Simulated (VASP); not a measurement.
# Si (I4/mmm) in VASP: notebook

Runs on Si. Level: PBEsol. Tasks: single point.

Program: VASP 6.6.1. These are calculated values, not measurements. Logs are shortened: lines on timing, memory, paths and dates and some standing lists are left out, and cuts for length are marked.

## (1) The cell of the first run

Symmetry: I4/mmm, No. 139, tetragonal system. The conventional cell has a = 3.199 Å, b = 3.199 Å, c = 2.596 Å, α = 90.00°, β = 90.00°, γ = 90.00°. Si (site symmetry 4/mmm) has 14 Si at 2.60 to 3.20 Å within 3.4 Å.

## (2) Single point, PBEsol

File INCAR:

```
SYSTEM = Si
PREC = Accurate
ENCUT = 520
EDIFF = 1E-7
ISMEAR = -1
SIGMA = 0.1
LREAL = .False.
LASPH = .True.
NELM = 60
ALGO = Normal
ISIF = 2
LWAVE = .False.
LCHARG = .False.
GGA = PS
NBANDS = 8
```

File KPOINTS:

```
regular mesh
0
Gamma
  14 14 14
  0 0 0
```

File POSCAR:

```
Si
1.0
   -1.5993348414      1.5993348414      1.2979472014
    1.5993348414     -1.5993348414      1.2979472014
    1.5993348414      1.5993348414     -1.2979472014
Si
1
Direct
    0.0000000000      0.0000000000      0.0000000000
```

Potentials or basis: VASP PAW PBE potentials, release 64 (Si).

The run is started by

```sh
$ cat potpaw_PBE.64/Si/POTCAR > POTCAR
$ mpirun -np 1 vasp_std > vasp.out
```

OUTCAR:

```text
SYSTEM = Si
   PREC = Accurate
   ENCUT = 520
   EDIFF = 1E-7
   ISMEAR = -1
   LREAL = .False.
   LASPH = .True.
   NELM = 60
   ISIF = 2
   GGA = PS

 ion  position               nearest neighbor table
   1  0.000  0.000  0.000-

  LATTYP: Found a body centered tetragonal cell.
 ALAT       =     3.1986696828
 C/A-ratio  =     0.8115543836

  Lattice vectors:

 A1 = (  -1.5993348414,   1.5993348414,   1.2979472014)
 A2 = (   1.5993348414,  -1.5993348414,   1.2979472014)
 A3 = (   1.5993348414,   1.5993348414,  -1.2979472014)

Analysis of symmetry for initial positions (statically):
=====================================================================
 Subroutine PRICEL returns:
 Original cell was already a primitive cell.

 Routine SETGRP: Setting up the symmetry group for a
 body centered tetragonal supercell.

 Subroutine GETGRP returns: Found 16 space group operations
 (whereof 16 operations were pure point group operations)
 out of a pool of 16 trial point group operations.

The static configuration has the point symmetry D_4h.

Analysis of symmetry for dynamics (positions and initial velocities):
=====================================================================
 Subroutine PRICEL returns:
 Original cell was already a primitive cell.

 Routine SETGRP: Setting up the symmetry group for a
 body centered tetragonal supercell.

 Subroutine GETGRP returns: Found 16 space group operations
 (whereof 16 operations were pure point group operations)
 out of a pool of 16 trial point group operations.

The dynamic configuration has the point symmetry D_4h.

 Subroutine INISYM returns: Found 16 space group operations
 (whereof 16 operations are pure point group operations),
 and found     1 'primitive' translations

----------------------------------------------------------------------------------------

                                     Primitive cell

  volume of cell :      13.2799

  direct lattice vectors                    reciprocal lattice vectors
    -1.599334841  1.599334841  1.297947201     0.000000000  0.312629968  0.385223682
     1.599334841 -1.599334841  1.297947201     0.312629968  0.000000000  0.385223682
     1.599334841  1.599334841 -1.297947201     0.312629968  0.312629968  0.000000000

  length of vectors
     2.607759730  2.607759730  2.607759730     0.496119725  0.496119725  0.442125540

  position of ions in fractional coordinates (direct lattice)
     0.000000000  0.000000000  0.000000000

[... 75 lines left out ...]
   EDIFF  = 0.1E-06   stopping-criterion for ELM
   LREAL  =      F    real-space projection
   EDIFFG = 0.1E-05   stopping-criterion for IOM
   NSW    =      0    number of steps for IOM
   IBRION =     -1    ionic relax: 0-MD 1-quasi-New 2-CG
   NFREE  =      0    steps in history (QN), initial steepest desc. (CG)
   ISIF   =      2    stress and relaxation
   ISYM   =      2    0-nonsym 1-usesym 2-fastsym
   POTIM  = 0.5000    time-step for ionic-motion
   TEBEG  =    0.0;   TEEND  =   0.0 temperature during run
   PSTRESS=    0.0 pullay stress
   NELECT =       4.0000    total number of electrons
   NUPDOWN=      -1.0000    fix difference up-down
   EMIN   =  10.00;   EMAX   =-10.00  energy-range for DOS
   EFERMI =   0.00;   METHOD = LEGACY
   ISMEAR =    -1;   SIGMA  =   0.10  broadening in eV -4-tet -1-fermi 0-gaus
   EFERMI_NEDOS =   21; number of points for ismear=-14 and -15
   IALGO  =     38    algorithm
   IMIX   =      4    mixing-type and parameters
     AMIX     =   0.40;   BMIX     =  1.00
     AMIX_MAG =   1.60;   BMIX_MAG =  1.00
  volume/ion in A,a.u.               =      13.28        89.62
  Fermi-wavevector in a.u.,A,eV,Ry     =   1.097395  2.073775 16.385160  1.204275
  Thomas-Fermi vector in A             =   2.233754
   LORBIT       =      0    0 simple, 1 ext, 2 COOP (PROOUT), +10 PAW based schemes
   GGA     = PS    functional components
   LHFCALC =     F    Hartree Fock is set to
   AEXX    =    0.0000 exact exchange contribution
   IVDW    =     0    specifies the selected vdW correction
   LEPSILON=     F    determine dielectric tensor
   LRPA    =     F    only Hartree local field effects (RPA)
 non-spin polarized calculation
  energy-cutoff  :      520.00
  volume of cell :       13.28
 maximum number of plane-waves:       369
   NGX =  9   NGY =  9   NGZ =  9

 number of electron       4.0000000 magnetization

 Free energy of the ion-electron system (eV)
  ---------------------------------------------------
  ext. energy  EPLUGINS =         0.00000000
  ---------------------------------------------------
  free energy    TOTEN  =        -5.38020585 eV

  energy without entropy =       -5.36719432  energy(sigma->0) =       -5.37370008

 E-fermi :  11.2817     XC(G=0): -11.5838

 val. band max:       11.2814927346   @ k =  -0.2143   0.4286   0.2143
 cond. band min:      11.2834052579   @ k =   0.2143   0.2143   0.1429
 fundamental gap:      0.0019125234
 Fermi energy:        11.2816501386

 k-point     1 :       0.0000    0.0000    0.0000
  band No.  band energies     occupation
      1      -3.9981      2.00000
      2      20.9419      0.00000
      3      21.9363      0.00000
      4      21.9363      0.00000
      5      24.4756      0.00000
      6      26.0076      0.00000
      7      26.8314      0.00000
      8      26.8314      0.00000
[... 243 lines left out ...]
 k-point    24 :       0.2857    0.1429    0.0000
  band No.  band energies     occupation
      1       1.3438      2.00000
      2      10.0680      1.99999
      3      13.8092      0.00000
      4      16.3952      0.00000
      5      21.5661      0.00000
      6      23.8782      0.00000
      7      26.7215      0.00000
      8      31.7430      0.00000

 [... further k-points ...]

------------------------ aborting loop because EDIFF is reached ----------------------------------------

  FORCE on cell =-STRESS in cart. coord.  units (eV):
  Direction    XX          YY          ZZ          XY          YZ          ZX
  --------------------------------------------------------------------------------------
  -------------------------------------------------------------------------------------
  Total        0.5685408      0.5685408      0.5859433      0.0000000     -0.0000000      0.0000000
  in kB       68.5924638     68.5924638     70.6920180      0.0000000     -0.0000000      0.0000000
  external PRESSURE =      69.2923152 kB  Pullay stress =       0.0000000 kB

 VOLUME and BASIS-vectors are now :
 -----------------------------------------------------------------------------
  energy-cutoff  :      520.00
  volume of cell :       13.28
      direct lattice vectors                 reciprocal lattice vectors
    -1.599334841  1.599334841  1.297947201     0.000000000  0.312629968  0.385223682
     1.599334841 -1.599334841  1.297947201     0.312629968  0.000000000  0.385223682
     1.599334841  1.599334841 -1.297947201     0.312629968  0.312629968  0.000000000

 POSITION                                       TOTAL-FORCE (eV/Angst)
 -----------------------------------------------------------------------------------
      0.00000      0.00000      0.00000         0.000000      0.000000     -0.000000
 -----------------------------------------------------------------------------------
    total drift:                               -0.000000     -0.000000      0.000000

  FREE ENERGIE OF THE ION-ELECTRON SYSTEM (eV)
  ---------------------------------------------------
  free  energy   TOTEN  =        -5.3802058492 eV

  energy  without entropy=       -5.3671943182  energy(sigma->0) =       -5.37370008
```

OSZICAR:

```text
N       E                     dE             d eps       ncg     rms          rms(c)
DAV:   1    -0.272488137764E+01   -0.27249E+01   -0.18484E+03  4264   0.386E+02
DAV:   2    -0.539178189582E+01   -0.26669E+01   -0.25175E+01  5736   0.313E+01
DAV:   3    -0.540646207904E+01   -0.14680E-01   -0.14676E-01  4456   0.245E+00
DAV:   4    -0.540647431992E+01   -0.12241E-04   -0.12239E-04  6336   0.765E-02
DAV:   5    -0.540647432089E+01   -0.96873E-09   -0.17840E-08  4504   0.544E-04    0.332E+00
DAV:   6    -0.538976524923E+01    0.16709E-01   -0.42704E-03  4552   0.286E-01    0.184E+00
DAV:   7    -0.538025588118E+01    0.95094E-02   -0.83963E-03  4600   0.402E-01    0.145E-01
DAV:   8    -0.538020580049E+01    0.50081E-04   -0.27866E-05  5840   0.401E-02    0.138E-02
DAV:   9    -0.538020584921E+01   -0.48718E-07   -0.24527E-07  4960   0.295E-03
   1 F= -.53802058E+01 E0= -.53737001E+01  d E =-.130115E-01
```

It took 12 s on 1 thread of AMD EPYC 9R14 (Zen 4), shared host; peak memory 0.1 GiB.

Results:

| Quantity | Value |
| --- | --- |
| Free energy | -5.3802 eV |
| Pressure | 6.9 GPa |
| Band gap on the k mesh | zero (band 2 reaches 21.38 eV, above the bottom of band 3 at 7.76 eV) |

Caveat: the PAW data sets were made with another functional, which shifts forces and pressure a little.

## (3) Single point, PBEsol

This run uses another cell than the first one, of 13.70 Å³/atom, 1.032 times its volume.

File INCAR:

```
PREC = Accurate
ENCUT = 520
EDIFF = 1E-6
ISMEAR = -1
SIGMA = 0.1
LREAL = False
LASPH = True
NELM = 100
ALGO = Normal
ISIF = 2
LWAVE = False
LCHARG = False
GGA = PS
NBANDS = 8
```

File KPOINTS:

```
regular mesh
0
Gamma
  14 14 14
```

File POSCAR:

```
Si
1.0
   -1.6159957784      1.6159957784      1.3114684578
    1.6159957784     -1.6159957784      1.3114684578
    1.6159957784      1.6159957784     -1.3114684578
Si
1
Direct
    0.0000000000      0.0000000000      0.0000000000
```

Potentials or basis: VASP PAW PBE potentials, release 64 (Si).

The run is started by

```sh
$ cat potpaw_PBE.64/Si/POTCAR > POTCAR
$ mpirun -np 1 vasp_std > vasp.out
```

Wall time 13 s (1 thread of AMD EPYC 9R14 (Zen 4), shared host); peak memory 0.1 GiB.

The run converged. Its results:

```yaml
Free_energy: -5.3933 eV
Pressure: 3.1 GPa
Band_gap_on_the_k_mesh: zero (band 2 reaches 20.81 eV, above the bottom of band 3 at 7.45 eV)
```

Stress tensor (GPa, compression positive):
```
3.26 0.00 0.00
0.00 3.26 0.00
0.00 0.00 2.89
```

Levels at points of the mesh, in eV from the Fermi level:
```
           k point  band 1  band 2  band 3  band 4  band 5  band 6
(0.00, 0.00, 0.00)  -14.98    9.59   10.32   10.32   13.04   14.21
(0.50, 0.00, 0.00)   -6.63   -6.15    4.88    6.26    6.65    9.42
(0.50, 0.50, 0.00)   -8.65   -7.61    9.22   11.51   11.90   11.96
(0.50, 0.50, 0.50)   -2.48   -2.48   -1.43    0.99    4.22    6.63
```

Caveat: the PAW data sets were made with another functional, which shifts forces and pressure a little.

## (4) Single point, PBEsol

This run uses another cell than the first one, of 14.12 Å³/atom, 1.063 times its volume.

File INCAR:

```
SYSTEM = Si
ALGO = Normal
EDIFF = 1E-6
ENCUT = 520
GGA = PS
ISIF = 2
ISMEAR = -1
LASPH = .TRUE.
LCHARG = .TRUE.
LELF = .TRUE.
LREAL = .FALSE.
LVHAR = .TRUE.
LWAVE = .FALSE.
NBANDS = 8
NELM = 60
PREC = Accurate
SIGMA = 0.1
```

File KPOINTS:

```
k-points
0
G
  14 14 14
  0 0 0
```

File POSCAR:

```
Si
1.0
   -1.6323200729      1.6323200729      1.3247165106
    1.6323200729     -1.6323200729      1.3247165106
    1.6323200729      1.6323200729     -1.3247165106
Si
1
Direct
    0.0000000000      0.0000000000      0.0000000000
```

The run is started by

```sh
$ cat potpaw_PBE.64/Si/POTCAR > POTCAR
$ mpirun -np 1 vasp_std > vasp.out
```

Run time: 14 s. Hardware: 1 thread of AMD EPYC 9R14 (Zen 4), shared host; peak memory 0.1 GiB.

The run converged. Its results:

* Free energy: -5.3972 eV
* Pressure: 0.0 GPa
* Band gap on the k mesh: zero (band 2 reaches 20.09 eV, above the bottom of band 3 at 7.05 eV)

Stress tensor (GPa, compression positive):
```
 0.27  0.00  0.00
 0.00  0.27  0.00
 0.00  0.00 -0.63
```

Levels at points of the mesh, in eV from the Fermi level:
```csv
k point,band 1,band 2,band 3,band 4,band 5,band 6,band 7
"(0.00, 0.00, 0.00)",-14.69,9.53,10.02,10.02,12.90,13.72,15.16
"(0.50, 0.00, 0.00)",-6.45,-6.10,4.73,6.27,6.49,9.20,18.65
"(0.50, 0.50, 0.00)",-8.54,-7.40,8.94,11.41,11.60,11.73,17.18
"(0.50, 0.50, 0.50)",-2.42,-2.42,-1.53,1.12,4.11,6.49,25.17
```

Caveat: the PAW data sets were made with another functional, which shifts forces and pressure a little.

## (5) Single point, PBEsol

This run uses another cell than the first one, of 14.54 Å³/atom, 1.095 times its volume.

File INCAR:

```
ALGO = Normal ; EDIFF = 1E-6
ENCUT = 520 ; GGA = PS
ISIF = 2 ; ISMEAR = -1
LASPH = True ; LCHARG = True
LELF = True ; LREAL = False
LVHAR = True ; LWAVE = False
NBANDS = 8 ; NELM = 100
PREC = Accurate ; SIGMA = 0.1
```

File KPOINTS:

```
k-points
0
Gamma
  14 14 14
```

File POSCAR:

```
Si
1.0
   -1.6483242315      1.6483242315      1.3377047556
    1.6483242315     -1.6483242315      1.3377047556
    1.6483242315      1.6483242315     -1.3377047556
Si
1
Direct
    0.0000000000      0.0000000000      0.0000000000
```

Potentials or basis: VASP PAW PBE potentials, release 64 (Si).

The run is started by

```sh
$ cat potpaw_PBE.64/Si/POTCAR > POTCAR
$ mpirun -np 1 vasp_std > vasp.out
```

OUTCAR:

```text
EDIFF = 1E-6
   ENCUT = 520
   GGA = PS
   ISIF = 2
   ISMEAR = -1
   LASPH = True
   LREAL = False
   NELM = 100
   PREC = Accurate

 ion  position               nearest neighbor table
   1  0.000  0.000  0.000-

  LATTYP: Found a body centered tetragonal cell.
 ALAT       =     3.2966484630
 C/A-ratio  =     0.8115543836

  Lattice vectors:

 A1 = (  -1.6483242315,   1.6483242315,   1.3377047556)
 A2 = (   1.6483242315,  -1.6483242315,   1.3377047556)
 A3 = (   1.6483242315,   1.6483242315,  -1.3377047556)

Analysis of symmetry for initial positions (statically):
=====================================================================
 Subroutine PRICEL returns:
 Original cell was already a primitive cell.

 Routine SETGRP: Setting up the symmetry group for a
 body centered tetragonal supercell.

 Subroutine GETGRP returns: Found 16 space group operations
 (whereof 16 operations were pure point group operations)
 out of a pool of 16 trial point group operations.

The static configuration has the point symmetry D_4h.

Analysis of symmetry for dynamics (positions and initial velocities):
=====================================================================
[... 160 lines left out ...]
 Fermi energy:        10.0368894881

 k-point     1 :       0.0000    0.0000    0.0000
  band No.  band energies     occupation
      1      -4.3737      2.00000
      2      19.5123      0.00000
      3      19.7637      0.00000
      4      19.7637      0.00000
      5      22.8035      0.00000
      6      23.3099      0.00000
      7      25.0162      0.00000
      8      25.0162      0.00000
[... 243 lines left out ...]
 k-point    24 :       0.2857    0.1429   -0.0000
  band No.  band energies     occupation
      1       0.6628      2.00000
      2       8.8401      1.99999
      3      12.4595      0.00000
      4      14.8444      0.00000
      5      19.7648      0.00000
      6      21.9360      0.00000
      7      24.7740      0.00000
      8      29.4150      0.00000

 [... further k-points ...]

------------------------ aborting loop because EDIFF is reached ----------------------------------------

  FORCE on cell =-STRESS in cart. coord.  units (eV):
  Direction    XX          YY          ZZ          XY          YZ          ZX
  --------------------------------------------------------------------------------------
  -------------------------------------------------------------------------------------
  Total       -0.1963602     -0.1963602     -0.3274002      0.0000000      0.0000000      0.0000000
  in kB      -21.6400565    -21.6400565    -36.0814460      0.0000000      0.0000000      0.0000000
  external PRESSURE =     -26.4538530 kB  Pullay stress =       0.0000000 kB

 VOLUME and BASIS-vectors are now :
 -----------------------------------------------------------------------------
  energy-cutoff  :      520.00
  volume of cell :       14.54
      direct lattice vectors                 reciprocal lattice vectors
    -1.648324231  1.648324231  1.337704756     0.000000000  0.303338379  0.373774555
     1.648324231 -1.648324231  1.337704756     0.303338379  0.000000000  0.373774555
     1.648324231  1.648324231 -1.337704756     0.303338379  0.303338379  0.000000000

 POSITION                                       TOTAL-FORCE (eV/Angst)
 -----------------------------------------------------------------------------------
      0.00000      0.00000      0.00000        -0.000000      0.000000      0.000000
 -----------------------------------------------------------------------------------
    total drift:                               -0.000000      0.000000      0.000000

  FREE ENERGIE OF THE ION-ELECTRON SYSTEM (eV)
  ---------------------------------------------------
  free  energy   TOTEN  =        -5.3936344358 eV

  energy  without entropy=       -5.3788925315  energy(sigma->0) =       -5.38626348
```

Run time: 14 s. Hardware: 1 thread of AMD EPYC 9R14 (Zen 4), shared host; peak memory 0.1 GiB.

Results:

```
Free energy            : -5.3936 eV
Pressure               : -2.6 GPa
Band gap on the k mesh : zero (band 2 reaches 19.51 eV, above the bottom of band 3 at 6.69 eV)
```

Levels at points of the mesh, in eV from the Fermi level:
```
           k point  band 1  band 2  band 3  band 4  band 5  band 6
(0.00, 0.00, 0.00)  -14.41    9.48    9.73    9.73   12.77   13.27
(0.50, 0.00, 0.00)   -6.28   -6.04    4.60    6.29    6.34    9.01
(0.50, 0.50, 0.00)   -8.44   -7.19    8.67   11.26   11.32   11.58
(0.50, 0.50, 0.50)   -2.35   -2.35   -1.63    1.25    4.00    6.38
```

Caveat: the PAW data sets were made with another functional, which shifts forces and pressure a little.

## (6) Single point, PBEsol

This run uses another cell than the first one, of 14.96 Å³/atom, 1.126 times its volume.

File INCAR:

```
SYSTEM = Si
PREC = Accurate
ENCUT = 520
EDIFF = 1E-7
ISMEAR = -1
SIGMA = 0.1
LREAL = .False.
LASPH = .True.
NELM = 100
ALGO = Normal
ISIF = 2
LWAVE = .False.
LCHARG = .False.
GGA = PS
NBANDS = 8
```

File KPOINTS:

```
regular mesh
0
Gamma
  14 14 14
  0 0 0
```

File POSCAR:

```
Si
1.0
   -1.6640235023      1.6640235023      1.3504455677
    1.6640235023     -1.6640235023      1.3504455677
    1.6640235023      1.6640235023     -1.3504455677
Si
1
Direct
    0.0000000000      0.0000000000      0.0000000000
```

Potentials or basis: VASP PAW PBE potentials, release 64 (Si).

The run is started by

```sh
$ cat potpaw_PBE.64/Si/POTCAR > POTCAR
$ mpirun -np 1 vasp_std > vasp.out
```

Wall time 15 s (1 thread of AMD EPYC 9R14 (Zen 4), shared host); peak memory 0.1 GiB.

Results (log left out):

```yaml
Free_energy: -5.3838 eV
Pressure: -4.9 GPa
Band_gap_on_the_k_mesh: zero (band 2 reaches 19.08 eV, above the bottom of band 3 at 6.37 eV)
```

Stress tensor (GPa, compression positive):
```
-4.23  0.00  0.00
 0.00 -4.23  0.00
 0.00  0.00 -6.10
```

Levels at points of the mesh, in eV from the Fermi level:
```csv
k point,band 1,band 2,band 3,band 4,band 5,band 6,band 7
"(0.00, 0.00, 0.00)",-14.14,9.42,9.45,9.45,12.64,12.85,14.81
"(0.50, 0.00, 0.00)",-6.11,-5.99,4.47,6.19,6.30,8.83,18.08
"(0.50, 0.50, 0.00)",-8.33,-6.99,8.42,10.94,11.23,11.44,16.76
"(0.50, 0.50, 0.50)",-2.29,-2.29,-1.73,1.38,3.91,6.27,24.38
```

Caveat: the PAW data sets were made with another functional, which shifts forces and pressure a little.

## (7) Summary

```csv
cell,gap on the mesh (eV),pressure (GPa)
"a = 2.608 Å, angles 104.3, 104.3, 120.3°, 1 atom",none,6.9
"a = 2.635 Å, angles 104.3, 104.3, 120.3°, 1 atom",none,3.1
"a = 2.662 Å, angles 104.3, 104.3, 120.3°, 1 atom",none,0.0
"a = 2.688 Å, angles 104.3, 104.3, 120.3°, 1 atom",none,-2.6
"a = 2.713 Å, angles 104.3, 104.3, 120.3°, 1 atom",none,-4.9
```

Alike in all rows: task single point; level PBEsol; potentials or basis VASP PAW PBE potentials, release 64 (Si); no spin polarisation; k mesh 14 × 14 × 14; cutoff (eV) 520; smearing fermi-dirac 0.1 eV.

Caveats: the PAW data sets were made with another functional, which shifts forces and pressure a little.

Absolute energies hang on the potentials; compare differences alone.
